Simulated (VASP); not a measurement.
Runs of VASP 6.6.1 on K2CuBr2F2. The structure is tetragonal, space group P4/mmm (No. 123). Conventional cell: a = 5.029 Å, b = 5.029 Å, c = 6.635 Å, α = 90.00°, β = 90.00°, γ = 90.00°. Br (site symmetry mmm) is surrounded by 2 Cu at 2.51 Å. Cu (site symmetry 4/mmm) has 4 Br at 2.51 Å as nearest neighbours. K (site symmetry mmm) has 4 F at 2.51 Å as nearest neighbours. Around F (site symmetry 4/mmm) lie 4 K at 2.51 Å. Around F (site symmetry 4/mmm) lie 4 K at 2.51 Å. The cell comes from a database or a generator and needn't be the stable form of this composition.

```tsv
level	potentials or basis	cell	cutoff (eV)	smearing	gap on the mesh (eV)	pressure (GPa)
PBEsol+D4	VASP PAW PBE potentials, release 64 (Br, Cu, K_pv, F)	as given	500	gaussian 0.05 eV	none	-1.0
revPBE+D3(BJ)	VASP PAW PBE potentials, release 64 (Br, Cu, K_sv, F)	volume scaled by 0.96	520	fermi-dirac 0.05 eV	none	1.6
PBEsol	VASP PAW PBE potentials, release 64 (Br, Cu, K_sv, F)	as given	520	gaussian 0.02 eV	none	-1.1
PBE	VASP PAW PBE potentials, release 54 (Br, Cu, K_sv, F)	as given	520	gaussian 0.1 eV	none	(a)
```

Alike in all rows: task single point; no spin polarisation; k mesh 5 × 5 × 4.

Fill in the values left out.

(a) 1.0.

Caveats: an odd number of electrons without spin polarisation forces a metal; a magnetic or distorted state may lie lower; the run has no spin polarisation; semilocal functionals often make such compounds metallic where correlation or magnetic order opens a gap, which also shifts bond lengths; the PAW data sets were made with another functional, which shifts forces and pressure a little (some runs); pairwise dispersion overbinds metals, which lowers pressure and volume (some runs).

A k mesh can miss the band edges, and the runs leave out spin-orbit coupling on Br.

A gap of «none» marks a metal or a gap under the smearing width.

The runs don't all hold the same shells in valence.

Wall time of the runs with 7 atoms in the input: PBEsol+D4 single point, 2.4 min; PBEsol single point, 3.4 min; PBE single point, 4.2 min; revPBE+D3(BJ) single point, 5.6 min. They ran on one MPI rank of AMD EPYC 9R14 (Zen 4) or Intel Xeon Platinum 8375C (Ice Lake). The times give a sense of scale, and aren't a controlled comparison. The hosts were shared with other jobs.
